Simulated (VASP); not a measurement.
# Rb2Si2Pt (P-3m1) in VASP: single point with PBE

Aim: the single point of Rb2Si2Pt with PBE.

Program: VASP 6.6.1. These are calculated values, not measurements. Logs are shortened: lines on timing, memory, paths and dates and some standing lists are left out, and cuts for length are marked.

## 1. The cell of the first run

The structure is trigonal, space group P-3m1 (No. 164). Conventional cell: a = 6.018 Å, b = 6.018 Å, c = 6.663 Å, α = 90.00°, β = 90.00°, γ = 120.00°. Pt (site symmetry -3m) has 2 Si at 2.28 Å within 3.0 Å. Within 4.7 Å of Rb (site symmetry 3m) lie 6 Si at 3.56 to 4.52 Å and 3 Pt at 3.78 Å and 3 Rb at 4.59 Å. Si (site symmetry 3m) has 1 Si at 2.11 Å and 1 Pt at 2.28 Å within 2.8 Å.

## 2. Single point, PBE

INCAR reads:

```
PREC     = Accurate       # precision mode
ENCUT    = 520            # plane-wave cutoff, eV
EDIFF    = 1E-7           # SCF threshold, eV
ISMEAR   = -1             # smearing method
SIGMA    = 0.05           # smearing width, eV
LREAL    = False          # projectors in reciprocal space
LASPH    = True           # aspherical terms in the spheres
NELM     = 100            # most SCF steps
ALGO     = Normal         # electronic algorithm
ISIF     = 2              # what is computed and relaxed
LWAVE    = False          # write WAVECAR
LCHARG   = False          # write CHGCAR
GGA      = PE             # functional
NBANDS   = 26             # bands
```

KPOINTS reads:

```
regular mesh
0
Gamma
  5 5 4
```

POSCAR reads:

```
Rb2Si2Pt
1.0
    6.0184428469      0.0000000030      0.0000000000
   -3.0092214261      5.2121243951      0.0000000000
    0.0000000000      0.0000000000      6.6633235561
Pt Rb Si
1 2 2
Direct
    0.0000000000      0.0000000000      0.0000000000
    0.6666666667      0.3333333333      0.7751297519
    0.3333333333      0.6666666667      0.2248702481
    0.0000000000      0.0000000000      0.6585684969
    0.0000000000      0.0000000000      0.3414315031
```

Potentials or basis: VASP PAW PBE potentials, release 64 (Pt, Rb_sv, Si).

Launch:

```bash
$ cat potpaw_PBE.64/Pt/POTCAR potpaw_PBE.64/Rb_sv/POTCAR potpaw_PBE.64/Si/POTCAR > POTCAR
$ mpirun -np 1 vasp_std > vasp.out
```

OUTCAR:

```text
PREC = Accurate
   ENCUT = 520
   EDIFF = 1E-7
   ISMEAR = -1
   LREAL = False
   LASPH = True
   NELM = 100
   ISIF = 2
   GGA = PE

 ion  position               nearest neighbor table
   1  0.000  0.000  0.000-   4 2.28   5 2.28   2 3.78   3 3.78   3 3.78   2 3.78   2 3.78   3 3.78

   2  0.667  0.333  0.775-   4 3.56   4 3.56   4 3.56   1 3.78   1 3.78   1 3.78   3 4.59   3 4.59
                             3 4.59   3 5.05   3 5.05   3 5.05
   3  0.333  0.667  0.225-   5 3.56   5 3.56   5 3.56   1 3.78   1 3.78   1 3.78   2 4.59   2 4.59
                             2 4.59   2 5.05   2 5.05   2 5.05
   4  0.000  0.000  0.659-   5 2.11   1 2.28   2 3.56   2 3.56   2 3.56
   5  0.000  0.000  0.341-   4 2.11   1 2.28   3 3.56   3 3.56   3 3.56

  LATTYP: Found a hexagonal cell.
 ALAT       =     6.0184428469
 C/A-ratio  =     1.1071507574

  Lattice vectors:

 A1 = (   6.0184428469,   0.0000000030,   0.0000000000)
 A2 = (  -3.0092214261,   5.2121243951,   0.0000000000)
 A3 = (   0.0000000000,   0.0000000000,   6.6633235561)

Analysis of symmetry for initial positions (statically):
=====================================================================
 Subroutine PRICEL returns:
 Original cell was already a primitive cell.

 Routine SETGRP: Setting up the symmetry group for a
 hexagonal supercell.

 Subroutine GETGRP returns: Found 12 space group operations
 (whereof 12 operations were pure point group operations)
 out of a pool of 24 trial point group operations.

The static configuration has the point symmetry D_3d.

Analysis of symmetry for dynamics (positions and initial velocities):
=====================================================================
 Subroutine PRICEL returns:
 Original cell was already a primitive cell.

 Routine SETGRP: Setting up the symmetry group for a
 hexagonal supercell.

 Subroutine GETGRP returns: Found 12 space group operations
 (whereof 12 operations were pure point group operations)
 out of a pool of 24 trial point group operations.

The dynamic configuration has the point symmetry D_3d.

 Subroutine INISYM returns: Found 12 space group operations
 (whereof 12 operations are pure point group operations),
 and found     1 'primitive' translations

----------------------------------------------------------------------------------------

                                     Primitive cell

  volume of cell :     209.0209

  direct lattice vectors                    reciprocal lattice vectors
     6.018442847  0.000000003  0.000000000     0.166155935  0.095930174  0.000000000
    -3.009221426  5.212124395  0.000000000    -0.000000000  0.191860348  0.000000000
     0.000000000  0.000000000  6.663323556     0.000000000  0.000000000  0.150075258

  length of vectors
     6.018442847  6.018442847  6.663323556     0.191860348  0.191860348  0.150075258

  position of ions in fractional coordinates (direct lattice)
     0.000000000  0.000000000  0.000000000
     0.666666667  0.333333333  0.775129752
     0.333333333  0.666666667  0.224870248
     0.000000000  0.000000000  0.658568497
     0.000000000  0.000000000  0.341431503

  ion indices of the primitive-cell ions
   primitive index   ion index
                 1           1
                 2           2
                 3           3
                 4           4
                 5           5

----------------------------------------------------------------------------------------

 KPOINTS: regular mesh

Automatic generation of k-mesh.
 Grid dimensions read from file:
 generate k-points for:    5    5    4

 Generating k-lattice:

  Cartesian coordinates                     Fractional coordinates (reciprocal lattice)
     0.033231187  0.019186035  0.000000000     0.200000000  0.000000000  0.000000000
    -0.000000000  0.038372070  0.000000000    -0.000000000  0.200000000  0.000000000
     0.000000000  0.000000000  0.037518814     0.000000000  0.000000000  0.250000000

  Length of vectors
     0.038372070  0.038372070  0.037518814

  Shift w.r.t. Gamma in fractional coordinates (k-lattice)
     0.000000000  0.000000000  0.000000000

 Subroutine IBZKPT returns following result:
 ===========================================

 Found     17 irreducible k-points:

 Following reciprocal coordinates:
            Coordinates               Weight
  0.000000  0.000000  0.000000      1.000000
  0.200000  0.000000  0.000000      6.000000
  0.400000  0.000000  0.000000      6.000000
  0.200000  0.200000  0.000000      6.000000
  0.400000  0.200000  0.000000      6.000000
  0.000000  0.000000  0.250000      2.000000
[... 9 lines left out ...]
  0.200000  0.200000  0.500000      6.000000
  0.400000  0.200000  0.500000      6.000000
   k-points           NKPTS =     17   k-points in BZ     NKDIM =     17   number of bands    NBANDS=     26
   number of dos      NEDOS =    301   number of ions     NIONS =      5
   total plane-waves  NPLWV = 115200
   dimension x,y,z NGX =    48 NGY =   48 NGZ =   50
   dimension x,y,z NGXF=    96 NGYF=   96 NGZF=  100
   ions per type =               1   2   2
   NGX,Y,Z   is equivalent  to a cutoff of  13.26, 13.26, 12.47 a.u.
   NGXF,Y,Z  is equivalent  to a cutoff of  26.52, 26.52, 24.95 a.u.
 SYSTEM =  unknown system
   PREC   = accura    normal or accurate (medium, high low for compatibility)
   ISTART =      0    job   : 0-new  1-cont  2-samecut
   ICHARG =      2    charge: 1-file 2-atom 10-const
   ISPIN  =      1    spin polarized calculation?
   LNONCOLLINEAR =      F non collinear calculations
   LSORBIT =      F    spin-orbit coupling
   LASPH  =      T    aspherical Exc in radial PAW
   ENCUT  =  520.0 eV  38.22 Ry    6.18 a.u.  11.19 11.19 12.39*2*pi/ulx,y,z
   NELM   =    100;   NELMIN=  2; NELMDL= -5     # of ELM steps
   EDIFF  = 0.1E-06   stopping-criterion for ELM
   LREAL  =      F    real-space projection
   EDIFFG = 0.1E-05   stopping-criterion for IOM
   NSW    =      0    number of steps for IOM
   IBRION =     -1    ionic relax: 0-MD 1-quasi-New 2-CG
   NFREE  =      0    steps in history (QN), initial steepest desc. (CG)
   ISIF   =      2    stress and relaxation
   ISYM   =      2    0-nonsym 1-usesym 2-fastsym
   POTIM  = 0.5000    time-step for ionic-motion
   TEBEG  =    0.0;   TEEND  =   0.0 temperature during run
   PSTRESS=    0.0 pullay stress
   NELECT =      36.0000    total number of electrons
   NUPDOWN=      -1.0000    fix difference up-down
   EMIN   =  10.00;   EMAX   =-10.00  energy-range for DOS
[... 5 lines left out ...]
     AMIX     =   0.40;   BMIX     =  1.00
     AMIX_MAG =   1.60;   BMIX_MAG =  1.00
  volume/ion in A,a.u.               =      41.80       282.11
  Fermi-wavevector in a.u.,A,eV,Ry     =   0.910848  1.721252 11.287983  0.829643
  Thomas-Fermi vector in A             =   2.035058
   LORBIT       =      0    0 simple, 1 ext, 2 COOP (PROOUT), +10 PAW based schemes
   GGA     = PE    functional components
   LHFCALC =     F    Hartree Fock is set to
   AEXX    =    0.0000 exact exchange contribution
   IVDW    =     0    specifies the selected vdW correction
   LEPSILON=     F    determine dielectric tensor
   LRPA    =     F    only Hartree local field effects (RPA)
 non-spin polarized calculation
  energy-cutoff  :      520.00
  volume of cell :      209.02
 maximum number of plane-waves:      5665
 NGX is ok and might be reduce to    48
   NGX = 23   NGY = 23   NGZ = 25

 number of electron      36.0000001 magnetization

 Free energy of the ion-electron system (eV)
  ---------------------------------------------------
  ext. energy  EPLUGINS =         0.00000000
  ---------------------------------------------------
  free energy    TOTEN  =       -19.01257752 eV

  energy without entropy =      -19.00537954  energy(sigma->0) =      -19.00897853

 E-fermi :   1.0544     XC(G=0):  -6.9784

 val. band max:        0.9427983153   @ k =   0.0000   0.0000   0.5000
 cond. band min:       1.1416985142   @ k =   0.4000   0.0000   0.5000
 fundamental gap:      0.1989001990
 Fermi energy:         1.0543799044

 k-point     1 :       0.0000    0.0000    0.0000
  band No.  band energies     occupation
      1     -26.3424      2.00000
      2     -26.3333      2.00000
      3     -10.5429      2.00000
      4     -10.4611      2.00000
      5     -10.4611      2.00000
      6     -10.4312      2.00000
[... 18 lines left out ...]
     25       5.4617      0.00000
     26       5.4617      0.00000

 k-point     2 :       0.2000    0.0000    0.0000
  band No.  band energies     occupation
      1     -26.3416      2.00000
      2     -26.3339      2.00000
      3     -10.5322      2.00000
      4     -10.4759      2.00000
      5     -10.4667      2.00000
      6     -10.4376      2.00000
[... 18 lines left out ...]
     25       5.8356      0.00000
     26       5.9072      0.00000

 k-point     3 :       0.4000    0.0000    0.0000
  band No.  band energies     occupation
      1     -26.3396      2.00000
      2     -26.3356      2.00000
      3     -10.5157      2.00000
      4     -10.5089      2.00000
      5     -10.4747      2.00000
      6     -10.4577      2.00000
[... 18 lines left out ...]
     25       5.4894      0.00000
     26       6.2363      0.00000

 k-point     4 :       0.2000    0.2000    0.0000
  band No.  band energies     occupation
      1     -26.3401      2.00000
      2     -26.3352      2.00000
      3     -10.5168      2.00000
      4     -10.5060      2.00000
      5     -10.4791      2.00000
      6     -10.4398      2.00000
[... 18 lines left out ...]
     25       5.6295      0.00000
     26       6.2287      0.00000

 k-point     5 :       0.4000    0.2000    0.0000
  band No.  band energies     occupation
      1     -26.3385      2.00000
      2     -26.3366      2.00000
      3     -10.5328      2.00000
      4     -10.5000      2.00000
      5     -10.4846      2.00000
      6     -10.4463      2.00000
[... 18 lines left out ...]
     25       5.2704      0.00000
     26       6.4249      0.00000

 k-point     6 :       0.0000    0.0000    0.2500
  band No.  band energies     occupation
      1     -26.3416      2.00000
      2     -26.3341      2.00000
      3     -10.5295      2.00000
      4     -10.4566      2.00000
      5     -10.4566      2.00000
      6     -10.4487      2.00000
[... 224 lines left out ...]
 k-point    14 :       0.2000    0.0000    0.5000
  band No.  band energies     occupation
      1     -26.3400      2.00000
      2     -26.3355      2.00000
      3     -10.5121      2.00000
      4     -10.5057      2.00000
      5     -10.4528      2.00000
      6     -10.4336      2.00000
[... 18 lines left out ...]
     25       5.3186      0.00000
     26       5.6004      0.00000

 k-point    15 :       0.4000    0.0000    0.5000
  band No.  band energies     occupation
      1     -26.3387      2.00000
      2     -26.3364      2.00000
      3     -10.5292      2.00000
      4     -10.5270      2.00000
      5     -10.4558      2.00000
      6     -10.4310      2.00000
[... 18 lines left out ...]
     25       5.2922      0.00000
     26       5.6703      0.00000

 k-point    16 :       0.2000    0.2000    0.5000
  band No.  band energies     occupation
      1     -26.3390      2.00000
      2     -26.3362      2.00000
      3     -10.5214      2.00000
      4     -10.5207      2.00000
      5     -10.4684      2.00000
      6     -10.4350      2.00000
[... 18 lines left out ...]
     25       5.2467      0.00000
     26       6.0458      0.00000

 k-point    17 :       0.4000    0.2000    0.5000
  band No.  band energies     occupation
      1     -26.3381      2.00000
      2     -26.3370      2.00000
      3     -10.5249      2.00000
      4     -10.5242      2.00000
      5     -10.4801      2.00000
      6     -10.4472      2.00000
[... 18 lines left out ...]
     25       5.4823      0.00000
     26       5.9313      0.00000

------------------------ aborting loop because EDIFF is reached ----------------------------------------

  FORCE on cell =-STRESS in cart. coord.  units (eV):
  Direction    XX          YY          ZZ          XY          YZ          ZX
  --------------------------------------------------------------------------------------
  -------------------------------------------------------------------------------------
  Total       -0.0023070     -0.0023070      0.0107664      0.0000000     -0.0000000     -0.0000000
  in kB       -0.0176836     -0.0176836      0.0825263      0.0000000     -0.0000000     -0.0000000
  external PRESSURE =       0.0157197 kB  Pullay stress =       0.0000000 kB

 VOLUME and BASIS-vectors are now :
 -----------------------------------------------------------------------------
  energy-cutoff  :      520.00
  volume of cell :      209.02
      direct lattice vectors                 reciprocal lattice vectors
     6.018442847  0.000000003  0.000000000     0.166155935  0.095930174  0.000000000
    -3.009221426  5.212124395  0.000000000    -0.000000000  0.191860348  0.000000000
     0.000000000  0.000000000  6.663323556     0.000000000  0.000000000  0.150075258

 POSITION                                       TOTAL-FORCE (eV/Angst)
 -----------------------------------------------------------------------------------
      0.00000      0.00000      0.00000        -0.000000     -0.000000      0.000000
      3.00922      1.73737      5.16494        -0.000000      0.000000      0.002198
     -0.00000      3.47475      1.49838         0.000000     -0.000000     -0.002198
      0.00000      0.00000      4.38825        -0.000000     -0.000000     -0.035021
      0.00000      0.00000      2.27507        -0.000000     -0.000000      0.035021
 -----------------------------------------------------------------------------------
    total drift:                                0.000000     -0.000000     -0.000000

  FREE ENERGIE OF THE ION-ELECTRON SYSTEM (eV)
  ---------------------------------------------------
  free  energy   TOTEN  =       -19.0125775248 eV

  energy  without entropy=      -19.0053795433  energy(sigma->0) =      -19.00897853
```

It took 2.5 min on 1 thread of AMD EPYC 7R13 (Zen 3), shared host; peak memory 0.35 GiB.

Results:

| Item | Value |
| --- | --- |
| Free energy | -19.0126 eV |
| Pressure | 0.0 GPa |
| Largest force | 0.035 eV/Å |
| Band gap on the k mesh | 0.20 eV, indirect (least direct gap 0.24 eV) |

Forces in eV/Å, atoms in the order of the input:
```
Pt   0.000  0.000  0.000
Rb   0.000  0.000  0.002
Rb   0.000  0.000 -0.002
Si   0.000  0.000 -0.035
Si   0.000  0.000  0.035
```

Levels at points of the mesh, in eV from the valence-band top:
| k point | band 15 | band 16 | band 17 | band 18 | band 19 | band 20 | band 21 | band 22 |
| --- | --- | --- | --- | --- | --- | --- | --- | --- |
| (0.00, 0.00, 0.00) | -1.49 | -1.49 | -1.09 | -1.09 | 2.20 | 3.12 | 3.12 | 3.51 |
| (0.00, 0.00, 0.50) | -1.50 | -1.11 | 0.00 | 0.00 | 0.83 | 0.83 | 1.79 | 2.49 |

Caveat: spin-orbit coupling is left out, which moves the levels of the heavy elements. A k mesh can miss the band edges.
